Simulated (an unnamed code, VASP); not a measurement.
# MoP: VASP beside the unnamed code, part 2 of 2

Wanted: the spread between two codes on one cell, functional and k mesh.  The cell comes out of the VASP series on this material, whose earlier steps may have relaxed, scaled or displaced it; both programs get it as it stands.

VASP 6.6.1 and the unnamed code.

So far: Starting point; the unnamed code: zone-centre phonons, PBEsol.

**3. VASP: zone-centre phonons, PBEsol**

Level of this step: PBEsol; plane waves and PAW (Mo_sv, P) (VASP).

The same cell, functional, mesh and smearing now go to VASP, with its own data sets and cutoff.

Lines of VASP's logs that name or quote its potential files are left out.

INCAR reads:

```
SYSTEM = MoP
PREC = Accurate
ENCUT = 400
EDIFF = 1E-08
NELM = 100
ISMEAR = 1
SIGMA = 0.2
LREAL = .FALSE.
ALGO = Normal
GGA = PS
NBANDS = 15
LASPH = .TRUE.
LORBIT = 11
LWAVE = .FALSE.
LCHARG = .FALSE.
KPAR = 2
IBRION = 8
ISIF = 2
```

POSCAR reads:

```
MoP
1.0
    3.1992169791      0.0000000000      0.0000000000
   -1.5996084895      2.7706031761      0.0000000000
    0.0000000000      0.0000000000      3.1824199546
Mo P
1 1
Direct
    0.0000000000      0.0000000000      0.0000000000
    0.3333333333      0.6666666667      0.5000000000
```

KPOINTS reads:

```
Automatic mesh
0
Gamma
14 14 12
0 0 0
```

Potentials, in the order of the species: Mo_sv and P (PBE family, release 64).

Run with:

```bash
$ mpirun -np 2 vasp_std
```

Numbers of over 12 decimals in the logs are rounded to 6 here.

The program printed:

```text
[banner, memory and clock lines left out]
running    2 mpi-ranks, on    1 nodes
 distrk:  each k-point on    1 cores,    2 groups
 distr:  one band on    1 cores,    1 groups

 POSCAR found type information on POSCAR MoP
 POSCAR found :  2 types and       2 ions
|                                                                             |
|               ----> ADVICE to this user running VASP <----                  |
|                                                                             |
|     You enforced a specific xc type in the INCAR file but a different       |
|     [... a line on the potential file left out ...]
|     I HOPE YOU KNOW WHAT YOU ARE DOING!                                     |
|                                                                             |

 LDA part: xc-table for (Slater+PW92), standard interpolation
 POSCAR, INCAR and KPOINTS ok, starting setup
 FFT: planning ... GRIDC
 FFT: planning ... GRID_SOFT
 FFT: planning ... GRID
 WAVECAR not read
 entering main loop
       N       E                     dE             d eps       ncg     rms          rms(c)
DAV:   1     0.931544997963E+02    0.93154E+02   -0.86570E+03  5064   0.991E+02
DAV:   2    -0.183031991261E+02   -0.11146E+03   -0.10905E+03  6363   0.289E+02
DAV:   3    -0.200917494343E+02   -0.17886E+01   -0.17834E+01  5901   0.356E+01
DAV:   4    -0.200994332212E+02   -0.76838E-02   -0.76829E-02  6398   0.270E+00
DAV:   5    -0.200994957443E+02   -0.62523E-04   -0.62522E-04  5936   0.221E-01    0.235E+01
DAV:   6    -0.191101643626E+02    0.98933E+00   -0.41079E+00  5467   0.172E+01    0.556E+00
DAV:   7    -0.190643989383E+02    0.45765E-01   -0.19111E-01  5215   0.375E+00    0.414E+00
DAV:   8    -0.190492293723E+02    0.15170E-01   -0.32942E-02  6370   0.137E+00    0.302E-01
DAV:   9    -0.190491074502E+02    0.12192E-03   -0.62689E-04  5558   0.235E-01    0.191E-01
DAV:  10    -0.190490778433E+02    0.29607E-04   -0.21630E-04  6188   0.144E-01    0.299E-02
DAV:  11    -0.190490767085E+02    0.11348E-05   -0.14149E-05  5537   0.355E-02    0.175E-02
DAV:  12    -0.190490765830E+02    0.12551E-06   -0.54478E-07  6174   0.583E-03    0.216E-03
DAV:  13    -0.190490764841E+02    0.98848E-07   -0.19866E-08  5297   0.123E-03    0.562E-04
DAV:  14    -0.190490764767E+02    0.74142E-08   -0.16280E-09  2940   0.322E-04
   1 F= -.19049076E+02 E0= -.19049430E+02  d E =0.106148E-02
 Linear response reoptimize wavefunctions to high precision
DAV:   1    -0.190490764795E+02   -0.28131E-08   -0.46366E-10  3577   0.214E-04
DAV:   2    -0.190490764795E+02   -0.45475E-11   -0.24013E-11  2688   0.442E-05
 Linear response DOF=           4
 Linear response progress:
  Degree of freedom:   1/  4
       N       E                     dE             d eps       ncg     rms          rms(c)
RMM:   1    -0.773773260725E+00   -0.77377E+00    0.40515E+00 22086   0.232E+01
RMM:   2    -0.571063643166E+00    0.20271E+00   -0.28105E-01 31563   0.407E+00    0.179E-01
RMM:   3    -0.569916424116E+00    0.11472E-02   -0.57750E-03 42049   0.568E-01    0.967E-02
RMM:   4    -0.568877436078E+00    0.10390E-02   -0.46270E-04 46874   0.169E-01    0.364E-02
RMM:   5    -0.568645906191E+00    0.23153E-03   -0.58489E-05 48801   0.492E-02    0.798E-03
RMM:   6    -0.568697106013E+00   -0.51200E-04   -0.96375E-06 43321   0.158E-02    0.167E-03
RMM:   7    -0.568715386659E+00   -0.18281E-04   -0.28287E-06 46847   0.579E-03    0.699E-04
RMM:   8    -0.568713272066E+00    0.21146E-05   -0.53497E-07 46455   0.249E-03    0.107E-04
RMM:   9    -0.568715465232E+00   -0.21932E-05   -0.56464E-07 46219   0.105E-03    0.560E-05
RMM:  10    -0.568717322631E+00   -0.18574E-05   -0.14568E-07 45030   0.516E-04    0.155E-05
RMM:  11    -0.568717236000E+00    0.86632E-07   -0.87759E-08 49857   0.229E-04    0.924E-06
RMM:  12    -0.568717408953E+00   -0.17295E-06   -0.32726E-08 47092   0.118E-04    0.429E-06
RMM:  13    -0.568717511581E+00   -0.10263E-06   -0.22613E-08 48391   0.646E-05    0.248E-06
RMM:  14    -0.568717641418E+00   -0.12984E-06   -0.98071E-09 44719   0.405E-05    0.132E-06
RMM:  15    -0.568717589874E+00    0.51544E-07   -0.55781E-09 40850   0.217E-05    0.105E-06
RMM:  16    -0.568717616245E+00   -0.26371E-07   -0.26832E-09 42118   0.124E-05    0.449E-07
RMM:  17    -0.568717621260E+00   -0.50148E-08   -0.20187E-09 32330   0.725E-06    0.450E-07
 first order change of Fermi-energy  -0.15658E-03
 force on displaced ion       1 direction 1 : -14.533  -0.001   0.000
 Linear response progress:
  Degree of freedom:   2/  4
       N       E                     dE             d eps       ncg     rms          rms(c)
RMM:   1    -0.794075730255E+00   -0.79408E+00    0.40416E+00  8010   0.230E+01
RMM:   2    -0.593964977358E+00    0.20011E+00   -0.27156E-01 11335   0.377E+00    0.159E-01
RMM:   3    -0.593072775429E+00    0.89220E-03   -0.42130E-03 14135   0.496E-01    0.856E-02
RMM:   4    -0.592046498343E+00    0.10263E-02   -0.44119E-04 14827   0.156E-01    0.241E-02
RMM:   5    -0.591919209406E+00    0.12729E-03   -0.51322E-05 16659   0.407E-02    0.138E-02
RMM:   6    -0.591855968579E+00    0.63241E-04   -0.86204E-06 15040   0.148E-02    0.964E-04
RMM:   7    -0.591864008033E+00   -0.80395E-05   -0.14926E-06 15734   0.480E-03    0.547E-04
RMM:   8    -0.591876985587E+00   -0.12978E-04    0.10690E-07 14819   0.217E-03    0.165E-04
RMM:   9    -0.591878916373E+00   -0.19308E-05   -0.93790E-08 16844   0.827E-04    0.750E-05
RMM:  10    -0.591877269364E+00    0.16470E-05   -0.96644E-09 15466   0.452E-04    0.255E-05
RMM:  11    -0.591877669270E+00   -0.39991E-06   -0.73142E-08 15081   0.201E-04    0.158E-05
RMM:  12    -0.591878266704E+00   -0.59743E-06   -0.36145E-08 15027   0.135E-04    0.628E-06
RMM:  13    -0.591878104253E+00    0.16245E-06   -0.30173E-08 14571   0.608E-05    0.308E-06
RMM:  14    -0.591878168547E+00   -0.64294E-07   -0.30253E-08 15735   0.308E-05    0.165E-06
RMM:  15    -0.591878229534E+00   -0.60987E-07   -0.47753E-08 15579   0.197E-05    0.362E-07
RMM:  16    -0.591878218307E+00    0.11228E-07   -0.46076E-08 12715   0.976E-06    0.386E-07
RMM:  17    -0.591878227585E+00   -0.92778E-08   -0.53200E-08 11041   0.600E-06    0.210E-07
 first order change of Fermi-energy   0.17307E-02
 force on displaced ion       1 direction 3 :  -0.000   0.000 -14.495
 Linear response progress:
  Degree of freedom:   3/  4
       N       E                     dE             d eps       ncg     rms          rms(c)
RMM:   1    -0.503581265457E-01   -0.50358E-01   -0.42816E-02 51110   0.141E+00
RMM:   2    -0.418515576792E-01    0.85066E-02   -0.31918E-03 33499   0.347E-01    0.134E-01
RMM:   3    -0.420750187744E-01   -0.22346E-03   -0.17385E-04 33608   0.747E-02    0.748E-02
RMM:   4    -0.423377736184E-01   -0.26275E-03   -0.10146E-04 34439   0.513E-02    0.146E-02
RMM:   5    -0.423158793400E-01    0.21894E-04   -0.45240E-06 35008   0.128E-02    0.349E-03
RMM:   6    -0.423152598320E-01    0.61951E-06   -0.39085E-08 35674   0.212E-03    0.221E-03
RMM:   7    -0.423168716087E-01   -0.16118E-05    0.42259E-07 34439   0.891E-04    0.354E-04
RMM:   8    -0.423168891733E-01   -0.17565E-07    0.38317E-08 38177   0.204E-04    0.144E-04
RMM:   9    -0.423169090409E-01   -0.19868E-07   -0.32370E-08 35537   0.557E-05    0.476E-06
RMM:  10    -0.423169125622E-01   -0.35214E-08    0.71454E-09 35355   0.154E-05    0.234E-06
 first order change of Fermi-energy   0.40418E-04
 force on displaced ion       2 direction 1 : -14.541  -0.000   0.000
 Linear response progress:
  Degree of freedom:   4/  4
       N       E                     dE             d eps       ncg     rms          rms(c)
RMM:   1    -0.574947520552E-01   -0.57495E-01   -0.33241E-02 17513   0.162E+00
RMM:   2    -0.483070267860E-01    0.91877E-02   -0.37140E-03 11934   0.369E-01    0.123E-01
RMM:   3    -0.485065708850E-01   -0.19954E-03   -0.52625E-04 11435   0.123E-01    0.551E-02
RMM:   4    -0.488260892040E-01   -0.31952E-03   -0.18905E-04 12323   0.756E-02    0.156E-02
RMM:   5    -0.488336158831E-01   -0.75267E-05   -0.10017E-05 12128   0.239E-02    0.502E-03
RMM:   6    -0.488450017668E-01   -0.11386E-04   -0.89196E-07 11834   0.489E-03    0.339E-03
RMM:   7    -0.488456115904E-01   -0.60982E-06   -0.22923E-07 12752   0.153E-03    0.756E-04
RMM:   8    -0.488476996991E-01   -0.20881E-05   -0.42160E-09 11882   0.548E-04    0.139E-04
RMM:   9    -0.488479419099E-01   -0.24221E-06    0.18818E-09 12595   0.140E-04    0.460E-05
RMM:  10    -0.488478720869E-01    0.69823E-07    0.25991E-08 12285   0.515E-05    0.141E-05
RMM:  11    -0.488479159025E-01   -0.43816E-07    0.32577E-08 12001   0.223E-05    0.148E-06
RMM:  12    -0.488479120590E-01    0.38435E-08    0.88446E-09 12708   0.580E-06    0.433E-07
 first order change of Fermi-energy  -0.75657E-03
 force on displaced ion       2 direction 3 :  -0.000  -0.000 -14.499
 Linear response finished
```

Parts of OUTCAR (step 3):

```text
ion  position               nearest neighbor table
   1  0.000  0.000  0.000-   2 2.44   2 2.44   2 2.44   2 2.44   2 2.44   2 2.44
   2  0.333  0.667  0.500-   1 2.44   1 2.44   1 2.44   1 2.44   1 2.44   1 2.44

  LATTYP: Found a hexagonal cell.
 ALAT       =     3.1992169791
 C/A-ratio  =     0.9947496451

 Subroutine GETGRP returns: Found 12 space group operations
 (whereof 12 operations were pure point group operations)

The static configuration has the point symmetry D_3h.

 Found    168 irreducible k-points:

   k-points           NKPTS =    168   k-points in BZ     NKDIM =    168   number of bands    NBANDS=     15

   dimension x,y,z NGX =    24 NGY =   24 NGZ =   24
   dimension x,y,z NGXF=    48 NGYF=   48 NGZF=   48

   ENCUT  =  400.0 eV  29.40 Ry    5.42 a.u.   5.22  5.22  5.19*2*pi/ulx,y,z

   NELECT =      19.0000    total number of electrons

 k-points in reciprocal lattice and weights: Automatic mesh
   0.00000000  0.00000000  0.00000000       0.000
   0.07142857  0.00000000  0.00000000       0.003
   0.14285714  0.00000000  0.00000000       0.003
   0.21428571 -0.00000000  0.00000000       0.003
   0.28571429  0.00000000  0.00000000       0.003
   0.35714286 -0.00000000  0.00000000       0.003
   0.42857143 -0.00000000  0.00000000       0.003
   0.50000000  0.00000000  0.00000000       0.001
   0.07142857  0.07142857  0.00000000       0.003
[...]
0.28571429  0.28571429  0.50000000       0.003
   0.35714286  0.28571429  0.50000000       0.003

 average (electrostatic) potential at core
       1 -69.4875       2 -77.0065

  Total        0.0864876      0.0864876     -0.1507505      0.0000000      0.0000000      0.0000000
  in kB        4.9123476      4.9123476     -8.5623688      0.0000000      0.0000000      0.0000000
  external PRESSURE =       0.4207754 kB  Pullay stress =       0.0000000 kB

  energy-cutoff  :      400.00
  volume of cell :       28.21
      direct lattice vectors                 reciprocal lattice vectors
     3.199216979  0.000000000  0.000000000     0.312576486  0.180466118  0.000000000
    -1.599608490  2.770603176  0.000000000     0.000000000  0.360932236  0.000000000
     0.000000000  0.000000000  3.182419955     0.000000000  0.000000000  0.314226285

 POSITION                                       TOTAL-FORCE (eV/Angst)
 -----------------------------------------------------------------------------------
      0.00000      0.00000      0.00000         0.000000     -0.000000      0.000000
     -0.00000      1.84707      1.59121        -0.000000      0.000000      0.000000
 -----------------------------------------------------------------------------------
    total drift:                               -0.000000     -0.000000      0.000000

 Eigenvectors and eigenvalues of the dynamical matrix
 ----------------------------------------------------

   1 f  =   12.319095 THz    77.403156 2PiTHz  410.920775 cm-1    50.947660 meV
             X         Y         Z           dx          dy          dz
      0.000000  0.000000  0.000000    -0.406843   -0.280051    0.000000
     -0.000000  1.847069  1.591210     0.716229    0.493018   -0.000000

   2 f  =   12.319095 THz    77.403156 2PiTHz  410.920775 cm-1    50.947660 meV
             X         Y         Z           dx          dy          dz
      0.000000  0.000000  0.000000    -0.280051    0.406843   -0.000000
     -0.000000  1.847069  1.591210     0.493018   -0.716229    0.000000

   3 f  =   12.301581 THz    77.293111 2PiTHz  410.336563 cm-1    50.875227 meV
             X         Y         Z           dx          dy          dz
      0.000000  0.000000  0.000000     0.000000   -0.000000   -0.493963
     -0.000000  1.847069  1.591210    -0.000000    0.000000    0.869483

   4 f/i=    0.000790 THz     0.004962 2PiTHz    0.026341 cm-1     0.003266 meV
             X         Y         Z           dx          dy          dz
      0.000000  0.000000  0.000000     0.000000   -0.000000   -0.869483
     -0.000000  1.847069  1.591210     0.000000   -0.000000   -0.493963

   5 f/i=    0.001508 THz     0.009477 2PiTHz    0.050314 cm-1     0.006238 meV
             X         Y         Z           dx          dy          dz
      0.000000  0.000000  0.000000    -0.592799    0.636113   -0.000000
     -0.000000  1.847069  1.591210    -0.336731    0.361334   -0.000000

   6 f/i=    0.001508 THz     0.009477 2PiTHz    0.050314 cm-1     0.006238 meV
             X         Y         Z           dx          dy          dz
      0.000000  0.000000  0.000000    -0.636113   -0.592799    0.000000
     -0.000000  1.847069  1.591210    -0.361334   -0.336731    0.000000

 ELASTIC MODULI CONTR FROM IONIC RELAXATION (kBar)
 Direction    XX          YY          ZZ          XY          YZ          ZX
 --------------------------------------------------------------------------------
 XX        -222.9597    222.9597      0.0000     -0.0000      0.0000      0.0000
 YY         222.9597   -222.9597     -0.0000     -0.0000      0.0000     -0.0000
 ZZ           0.0000     -0.0000     -0.0000      0.0000      0.0000      0.0000
 XY          -0.0000     -0.0000      0.0000   -222.9597      0.0000     -0.0000
 YZ           0.0000      0.0000      0.0000      0.0000      0.0000      0.0000
 ZX           0.0000     -0.0000      0.0000     -0.0000      0.0000     -0.0000
 --------------------------------------------------------------------------------
```

**4. Comparison**

Known differences besides the PAW data sets themselves: the cutoff is 420 eV in the unnamed code and 400 eV in VASP; the unnamed code makes its cores anew for this functional, VASP keeps those of its PBE data sets. Total energies have different zeros and are not compared.

Compared:

```tsv
quantity	unnamed code	VASP	difference
mode 4 (cm⁻¹)	409.3	410.3	-0.26 %
mode 5 to 6 (cm⁻¹)	410.4	410.9	-0.13 %
```

**5. Outcome**

```yaml
difference_in_mode_4_zone_centre_phonons_pbesol: -0.26 %
```

What this shows: The difference in mode 4 is -0.26 % (zone-centre phonons, PBEsol), within the 3 % picked in this series as the mark of a large difference. 1 further run on this material is not shown. Differences of this kind measure data sets and numerical settings, not the functional's error against experiment.

[Lines on the potential files, build, host, timing and source positions are cut from VASP's logs without a mark.]

[Logs are printed without paths, hosts, clocks, repeated set-up lines and the standing remarks that a program may print on its own settings, such as how far it seeks lower states.]

[Hosts, paths, dates, database ids (printed as entryN), source tags and the programs' standing remarks are cut or masked in the printed files.]
